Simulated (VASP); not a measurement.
# Te2Au (C2/m) in VASP: a series of runs

Runs on Te2Au. Level: LDA. Tasks: single point, relaxation of the atoms.

All numbers are computed with VASP 6.6.1; they aren't measurements. Logs are shortened: lines on timing, memory, paths and dates and some standing lists are left out, and cuts for length are marked.

## Step 1: The cell of the first run

Symmetry: C2/m, No. 12, monoclinic system. Conventional cell: a = 7.195 Å, b = 4.415 Å, c = 5.070 Å, α = 90.00°, β = 90.04°, γ = 90.00°. Within 3.6 Å of Te (site symmetry m) lie 3 Au at 2.69 to 2.95 Å and 3 Te at 3.24 to 3.43 Å. Au (site symmetry 2/m) has 6 Te at 2.69 to 2.95 Å within 3.6 Å.

## Step 2: Single point, LDA

INCAR

```
PREC = Accurate ; ENCUT = 520
EDIFF = 1E-7 ; ISMEAR = 1
SIGMA = 0.25 ; LREAL = False
LASPH = True ; NELM = 80
ALGO = Normal ; ISIF = 2
LWAVE = False ; LCHARG = False
NBANDS = 18
```

KPOINTS

```
Automatic mesh
0
Gamma
  10 10 8
```

POSCAR

```
Te2Au
1.0
    3.5973500000     -2.2073000000      0.0000000000
    3.5973500000      2.2073000000      0.0000000000
   -0.0033627501      0.0000000000      5.0702988849
Te Au
2 1
Direct
    0.6844134523      0.6844134523      0.2854727598
    0.3155865477      0.3155865477      0.7145272402
    0.0000000000      0.0000000000      0.0000000000
```

Potentials or basis: VASP PAW LDA potentials, release 64 (Te, Au).

Command:

```bash
cat potpaw_LDA.64/Te/POTCAR potpaw_LDA.64/Au/POTCAR > POTCAR
mpirun -np 1 vasp_std > vasp.out
```

OUTCAR:

```text
PREC = Accurate
   ENCUT = 520
   EDIFF = 1E-7
   ISMEAR = 1
   LREAL = False
   LASPH = True
   NELM = 80
   ISIF = 2

 ion  position               nearest neighbor table
   1  0.684  0.684  0.285-   3 2.69   3 2.95   3 2.95   2 3.24   2 3.24   2 3.43
   2  0.316  0.316  0.715-   3 2.69   3 2.95   3 2.95   1 3.24   1 3.24   1 3.43
   3  0.000  0.000  0.000-   1 2.69   2 2.69   1 2.95   1 2.95   2 2.95   2 2.95

  LATTYP: Found a base centered monoclinic cell.
 ALAT       =     7.1947000000
 B/A-ratio  =     0.6135905597
 C/A-ratio  =     0.7047270908
 COS(beta)  =    -0.0006632251

  Lattice vectors:

 A1 = (   3.5973500000,  -2.2073000000,   0.0000000000)
 A2 = (   3.5973500000,   2.2073000000,   0.0000000000)
 A3 = (  -0.0033627501,   0.0000000000,   5.0702988849)

Analysis of symmetry for initial positions (statically):
=====================================================================
 Subroutine PRICEL returns:
 Original cell was already a primitive cell.

 Routine SETGRP: Setting up the symmetry group for a
 base centered monoclinic supercell.

 Subroutine GETGRP returns: Found  4 space group operations
 (whereof  4 operations were pure point group operations)
 out of a pool of  4 trial point group operations.

The static configuration has the point symmetry C_2h.

Analysis of symmetry for dynamics (positions and initial velocities):
=====================================================================
 Subroutine PRICEL returns:
 Original cell was already a primitive cell.

 Routine SETGRP: Setting up the symmetry group for a
 base centered monoclinic supercell.

 Subroutine GETGRP returns: Found  4 space group operations
 (whereof  4 operations were pure point group operations)
 out of a pool of  4 trial point group operations.

The dynamic configuration has the point symmetry C_2h.

 Subroutine INISYM returns: Found  4 space group operations
 (whereof  4 operations are pure point group operations),
 and found     1 'primitive' translations

----------------------------------------------------------------------------------------

                                     Primitive cell

  volume of cell :      80.5207

  direct lattice vectors                    reciprocal lattice vectors
     3.597350000 -2.207300000  0.000000000     0.138991202 -0.226521089  0.000092182
     3.597350000  2.207300000  0.000000000     0.138991202  0.226521089  0.000092182
    -0.003362750  0.000000000  5.070298885     0.000000000  0.000000000  0.197227032

  length of vectors
     4.220556872  4.220556872  5.070300000     0.265763742  0.265763742  0.197227032

  position of ions in fractional coordinates (direct lattice)
     0.684413452  0.684413452  0.285472760
     0.315586548  0.315586548  0.714527240
     0.000000000  0.000000000  0.000000000

  ion indices of the primitive-cell ions
   primitive index   ion index
                 1           1
                 2           2
                 3           3

----------------------------------------------------------------------------------------

 KPOINTS: Automatic mesh

Automatic generation of k-mesh.
 Grid dimensions read from file:
 generate k-points for:   10   10    8

 Generating k-lattice:

  Cartesian coordinates                     Fractional coordinates (reciprocal lattice)
     0.013899120 -0.022652109  0.000009218     0.100000000  0.000000000  0.000000000
     0.013899120  0.022652109  0.000009218     0.000000000  0.100000000  0.000000000
     0.000000000  0.000000000  0.024653379     0.000000000  0.000000000  0.125000000

  Length of vectors
     0.026576374  0.026576374  0.024653379

  Shift w.r.t. Gamma in fractional coordinates (k-lattice)
     0.000000000  0.000000000  0.000000000

 Subroutine IBZKPT returns following result:
 ===========================================

 Found    227 irreducible k-points:

 Following reciprocal coordinates:
            Coordinates               Weight
  0.000000  0.000000  0.000000      1.000000
  0.100000 -0.000000 -0.000000      4.000000
  0.200000 -0.000000 -0.000000      4.000000
  0.300000 -0.000000  0.000000      4.000000
  0.400000  0.000000  0.000000      4.000000
  0.500000  0.000000 -0.000000      2.000000
[... 16 lines left out ...]
  0.300000  0.300000  0.000000      2.000000
  0.400000  0.300000  0.000000      4.000000
 [... further k-points ...]
   k-points           NKPTS =    227   k-points in BZ     NKDIM =    227   number of bands    NBANDS=     18
   number of dos      NEDOS =    301   number of ions     NIONS =      3
   total plane-waves  NPLWV =  40960
   dimension x,y,z NGX =    32 NGY =   32 NGZ =   40
   dimension x,y,z NGXF=    64 NGYF=   64 NGZF=   80
   ions per type =               2   1
   NGX,Y,Z   is equivalent  to a cutoff of  12.60, 12.60, 13.12 a.u.
   NGXF,Y,Z  is equivalent  to a cutoff of  25.21, 25.21, 26.23 a.u.
 SYSTEM =  unknown system
   PREC   = accura    normal or accurate (medium, high low for compatibility)
   ISTART =      0    job   : 0-new  1-cont  2-samecut
   ICHARG =      2    charge: 1-file 2-atom 10-const
   ISPIN  =      1    spin polarized calculation?
   LNONCOLLINEAR =      F non collinear calculations
   LSORBIT =      F    spin-orbit coupling
   LASPH  =      T    aspherical Exc in radial PAW
   ENCUT  =  520.0 eV  38.22 Ry    6.18 a.u.   7.85  7.85  9.43*2*pi/ulx,y,z
   NELM   =     80;   NELMIN=  2; NELMDL= -5     # of ELM steps
   EDIFF  = 0.1E-06   stopping-criterion for ELM
   LREAL  =      F    real-space projection
   EDIFFG = 0.1E-05   stopping-criterion for IOM
   NSW    =      0    number of steps for IOM
   IBRION =     -1    ionic relax: 0-MD 1-quasi-New 2-CG
   NFREE  =      0    steps in history (QN), initial steepest desc. (CG)
   ISIF   =      2    stress and relaxation
   ISYM   =      2    0-nonsym 1-usesym 2-fastsym
   POTIM  = 0.5000    time-step for ionic-motion
   TEBEG  =    0.0;   TEEND  =   0.0 temperature during run
   PSTRESS=    0.0 pullay stress
   NELECT =      23.0000    total number of electrons
   NUPDOWN=      -1.0000    fix difference up-down
   EMIN   =  10.00;   EMAX   =-10.00  energy-range for DOS
   EFERMI =   0.00;   METHOD = LEGACY
   ISMEAR =     1;   SIGMA  =   0.25  broadening in eV -4-tet -1-fermi 0-gaus
   EFERMI_NEDOS =   21; number of points for ismear=-14 and -15
   IALGO  =     38    algorithm
   IMIX   =      4    mixing-type and parameters
     AMIX     =   0.40;   BMIX     =  1.00
     AMIX_MAG =   1.60;   BMIX_MAG =  1.00
  volume/ion in A,a.u.               =      26.84       181.13
  Fermi-wavevector in a.u.,A,eV,Ry     =   1.078156  2.037419 15.815687  1.162420
  Thomas-Fermi vector in A             =   2.214087
   LORBIT       =      0    0 simple, 1 ext, 2 COOP (PROOUT), +10 PAW based schemes
   GGA     = CA    functional components
   LHFCALC =     F    Hartree Fock is set to
   AEXX    =    0.0000 exact exchange contribution
   IVDW    =     0    specifies the selected vdW correction
   LEPSILON=     F    determine dielectric tensor
   LRPA    =     F    only Hartree local field effects (RPA)
 non-spin polarized calculation
 Methfessel and Paxton  Order N= 1 SIGMA  =   0.25
  energy-cutoff  :      520.00
  volume of cell :       80.52
 maximum number of plane-waves:      2187
   NGX = 15   NGY = 15   NGZ = 19

 number of electron      23.0000000 magnetization

 Free energy of the ion-electron system (eV)
  ---------------------------------------------------
  ext. energy  EPLUGINS =         0.00000000
  ---------------------------------------------------
  free energy    TOTEN  =       -12.24734556 eV

  energy without entropy =      -12.24783815  energy(sigma->0) =      -12.24750976

 E-fermi :   7.1314     XC(G=0): -10.3621

 val. band max:        7.1306178510   @ k =   0.0000   0.0000   0.0000
 cond. band min:       7.1320900607   @ k =  -0.2000  -0.2000   0.3750
 fundamental gap:      0.0014722097
 Fermi energy:         7.1314409194

 k-point     1 :       0.0000    0.0000    0.0000
  band No.  band energies     occupation
      1      -6.1810      2.00000
      2      -2.9333      2.00000
      3       0.9277      2.00000
      4       1.4525      2.00000
      5       1.5441      2.00000
      6       2.6823      2.00000
[... 10 lines left out ...]
     17      13.8801      0.00000
     18      15.7584      0.00000

 k-point     2 :       0.1000   -0.0000   -0.0000
  band No.  band energies     occupation
      1      -6.0976      2.00000
      2      -3.0084      2.00000
      3       1.0085      2.00000
      4       1.5048      2.00000
      5       1.6372      2.00000
      6       2.6642      2.00000
[... 10 lines left out ...]
     17      13.7298      0.00000
     18      14.9257      0.00000

 k-point     3 :       0.2000   -0.0000   -0.0000
  band No.  band energies     occupation
      1      -5.8541      2.00000
      2      -3.2189      2.00000
      3       1.2314      2.00000
      4       1.6085      2.00000
      5       1.9107      2.00000
      6       2.5817      2.00000
[... 10 lines left out ...]
     17      13.6289      0.00000
     18      14.0554      0.00000

 k-point     4 :       0.3000   -0.0000    0.0000
  band No.  band energies     occupation
      1      -5.4730      2.00000
      2      -3.5388      2.00000
      3       1.5207      2.00000
      4       1.7288      2.00000
      5       2.0057      2.00000
      6       2.5037      2.00000
[... 10 lines left out ...]
     17      13.4211      0.00000
     18      13.7264      0.00000

 k-point     5 :       0.4000    0.0000    0.0000
  band No.  band energies     occupation
      1      -4.9988      2.00000
      2      -3.9483      2.00000
      3       1.4934      2.00000
      4       1.7091      2.00000
      5       1.9754      2.00000
      6       2.7381      2.00000
[... 10 lines left out ...]
     17      13.0941      0.00000
     18      14.6531      0.00000

 k-point     6 :       0.5000    0.0000   -0.0000
  band No.  band energies     occupation
      1      -4.5951      2.00000
      2      -4.3240      2.00000
      3       1.2968      2.00000
      4       1.7546      2.00000
      5       2.0617      2.00000
      6       2.8321      2.00000
[... 10 lines left out ...]
     17      12.9698      0.00000
     18      15.5806      0.00000

 k-point     7 :       0.1000    0.1000   -0.0000
  band No.  band energies     occupation
      1      -6.0896      2.00000
      2      -3.0053      2.00000
      3       1.0624      2.00000
      4       1.5723      2.00000
      5       1.5987      2.00000
      6       2.6504      2.00000
[... 10 lines left out ...]
     17      13.2581      0.00000
     18      14.7409      0.00000

 k-point     8 :       0.2000    0.1000   -0.0000
  band No.  band energies     occupation
      1      -5.9193      2.00000
      2      -3.1405      2.00000
      3       1.2668      2.00000
      4       1.6234      2.00000
      5       1.8404      2.00000
      6       2.5874      2.00000
[... 10 lines left out ...]
     17      13.4036      0.00000
     18      13.9200      0.00000
[... 229 lines left out ...]
     17      14.3380      0.00000
     18      15.1304      0.00000

 k-point    20 :      -0.4000    0.2000    0.0000
  band No.  band energies     occupation
      1      -4.4689      2.00000
      2      -4.2756      2.00000
      3       1.2025      2.00000
      4       1.5231      2.00000
      5       2.1714      2.00000
      6       2.2640      2.00000
[... 10 lines left out ...]
     17      14.3835      0.00000
     18      15.2110      0.00000

 k-point    21 :      -0.3000    0.2000   -0.0000
  band No.  band energies     occupation
      1      -4.8516      2.00000
      2      -3.9738      2.00000
      3       1.3396      2.00000
      4       1.6140      2.00000
      5       2.1391      2.00000
      6       2.2699      2.00000
[... 10 lines left out ...]
     17      14.3156      0.00000
     18      15.2698      0.00000

 k-point    22 :      -0.2000    0.2000    0.0000
  band No.  band energies     occupation
      1      -5.2868      2.00000
      2      -3.6575      2.00000
      3       1.2853      2.00000
      4       2.0576      2.00000
      5       2.0786      2.00000
      6       2.2704      2.00000
[... 10 lines left out ...]
     17      14.2008      0.00000
     18      14.2693      0.00000

 k-point    23 :       0.3000    0.3000    0.0000
  band No.  band energies     occupation
      1      -5.4361      2.00000
      2      -3.4088      2.00000
      3       1.6253      2.00000
      4       1.9367      2.00000
      5       1.9882      2.00000
      6       2.2972      2.00000
[... 10 lines left out ...]
     17      12.8570      0.00000
     18      13.8159      0.00000

 k-point    24 :       0.4000    0.3000    0.0000
  band No.  band energies     occupation
      1      -5.1725      2.00000
      2      -3.5635      2.00000
      3       1.2189      2.00000
      4       1.9844      2.00000
      5       2.2863      2.00000
      6       2.3814      2.00000
[... 10 lines left out ...]
     17      13.1756      0.00000
     18      13.7831      0.00000

 [... further k-points ...]
[... 5 lines left out ...]
  --------------------------------------------------------------------------------------
  -------------------------------------------------------------------------------------
  Total       -1.5903253     -3.2292867     -1.8849152      0.0000000      0.0000000     -0.4533606
  in kB      -31.6438222    -64.2553913    -37.5054840      0.0000000      0.0000000     -9.0208347
  external PRESSURE =     -44.4682325 kB  Pullay stress =       0.0000000 kB

 VOLUME and BASIS-vectors are now :
 -----------------------------------------------------------------------------
  energy-cutoff  :      520.00
  volume of cell :       80.52
      direct lattice vectors                 reciprocal lattice vectors
     3.597350000 -2.207300000  0.000000000     0.138991202 -0.226521089  0.000092182
     3.597350000  2.207300000  0.000000000     0.138991202  0.226521089  0.000092182
    -0.003362750  0.000000000  5.070298885     0.000000000  0.000000000  0.197227032

 POSITION                                       TOTAL-FORCE (eV/Angst)
 -----------------------------------------------------------------------------------
      4.92319      0.00000      1.44743        -0.014484      0.000000      0.021399
      2.26815      0.00000      3.62287         0.014484      0.000000     -0.021399
      0.00000      0.00000      0.00000        -0.000000     -0.000000     -0.000000
 -----------------------------------------------------------------------------------
    total drift:                                0.000000      0.000000      0.000000

  FREE ENERGIE OF THE ION-ELECTRON SYSTEM (eV)
  ---------------------------------------------------
  free  energy   TOTEN  =       -12.2473455586 eV

  energy  without entropy=      -12.2478381534  energy(sigma->0) =      -12.24750976
```

Run time: 2.7 min. Hardware: 1 thread of AMD EPYC 9R45 (Zen 5), shared host; peak memory 0.39 GiB.

What came out:

```
Free energy            : -12.2473 eV
Pressure               : -4.4 GPa
Largest force          : 0.026 eV/Å
Band gap on the k mesh : zero (an odd number of electrons rules out a gap without spin polarisation)
```

Forces on the atoms (eV/Å):
```
Te  -0.014  0.000  0.021
Te   0.014  0.000 -0.021
Au   0.000  0.000  0.000
```

Levels at points of the mesh, in eV from the Fermi level:
```
           k point  band 9  band 10  band 11  band 12  band 13  band 14
(0.00, 0.00, 0.00)   -0.84    -0.84    -0.14     0.00     0.93     2.59
(0.50, 0.00, 0.00)   -3.36    -3.12    -2.41    -1.10     1.80     3.68
(0.50, 0.50, 0.00)   -3.67    -3.40    -2.25    -0.28     1.60     3.02
(0.00, 0.00, 0.50)   -2.04    -1.82    -1.36     1.12     1.19     3.94
(0.50, 0.00, 0.50)   -4.03    -1.77    -0.76    -0.15     0.64     3.58
(0.50, 0.50, 0.50)   -3.92    -1.98    -1.26    -1.23    -0.25     4.37
```

Caveat: the stress differs between the axes, so the cell is off its rest shape; spin-orbit coupling is left out, which moves the levels of the heavy elements.

## Step 3: Relaxation of the atoms, LDA

INCAR

```
SYSTEM = Te2Au
ALGO = Normal
EDIFF = 1E-6
EDIFFG = -0.005
ENCUT = 520
IBRION = 2
ISIF = 2
ISMEAR = 1
KPAR = 4
LASPH = .True.
LCHARG = .False.
LREAL = .False.
LWAVE = .False.
NELM = 60
NSW = 80
PREC = Accurate
SIGMA = 0.25
```

KPOINTS

```
k-points
0
Gamma
  10 10 8
  0 0 0
```

POSCAR

```
Te2Au
1.0
    3.5973500000     -2.2073000000      0.0000000000
    3.5973500000      2.2073000000      0.0000000000
   -0.0033627501      0.0000000000      5.0702988849
Te Au
2 1
Direct
    0.6893500000      0.6893500000      0.2883300000
    0.3106500000      0.3106500000      0.7116700000
    0.0000000000      0.0000000000      0.0000000000
```

Potentials or basis: VASP PAW LDA potentials, release 64 (Te, Au).

Command:

```bash
cat potpaw_LDA.64/Te/POTCAR potpaw_LDA.64/Au/POTCAR > POTCAR
mpirun -np 4 vasp_std > vasp.out
```

Wall time 4.6 min (4 MPI ranks of Intel Xeon Platinum 8259CL at 2.50GHz (Skylake/Cascade Lake), shared host); peak memory 0.39 GiB.

It converged, with:

```
Free energy               : -12.2475 eV
Energy gained by relaxing : 1.0 meV/atom
Ionic steps               : 7
Pressure after relaxing   : -4.5 GPa
Band gap on the k mesh    : zero (an odd number of electrons rules out a gap without spin polarisation)
```

Stress tensor (GPa, compression positive):
```
-3.31  0.00 -0.86
 0.00 -6.50  0.00
-0.86  0.00 -3.82
```

Step by step:
```tsv
step	energy change (eV)	largest force (eV/Å)	pressure (GPa)
1	0.0000	0.0719	-4.04
2	-0.0005	0.0644	-4.11
3	-0.0016	0.0457	-4.26
4	-0.0026	0.0368	-4.53
5	-0.0027	0.0397	-4.61
6	-0.0029	0.0052	-4.55
7	-0.0029	0.0017	-4.55
```

Final structure:
```
Te Au
1.0
     3.59735   -2.20730    0.00000
     3.59735    2.20730    0.00000
    -0.00336    0.00000    5.07030
Te Au
2 1
Direct
  0.68369 0.68369 0.28575
  0.31631 0.31631 0.71425
  0.00000 0.00000 0.00000
```

Levels at points of the mesh, in eV from the Fermi level:
```csv
k point,band 8,band 9,band 10,band 11,band 12,band 13,band 14,band 15
"(0.00, 0.00, 0.00)",-3.46,-0.83,-0.82,-0.15,-0.02,0.93,2.58,2.94
"(0.50, 0.00, 0.00)",-3.61,-3.36,-3.12,-2.40,-1.10,1.81,3.68,5.06
"(0.50, 0.50, 0.00)",-3.73,-3.66,-3.38,-2.25,-0.31,1.60,3.03,4.26
"(0.00, 0.00, 0.50)",-2.27,-2.03,-1.82,-1.36,1.12,1.20,3.95,4.31
"(0.50, 0.00, 0.50)",-4.17,-4.03,-1.75,-0.76,-0.17,0.62,3.59,4.35
"(0.50, 0.50, 0.50)",-4.27,-3.91,-1.97,-1.25,-1.21,-0.24,4.36,5.22
```

Caveat: spin-orbit coupling is left out, which moves the levels of the heavy elements.
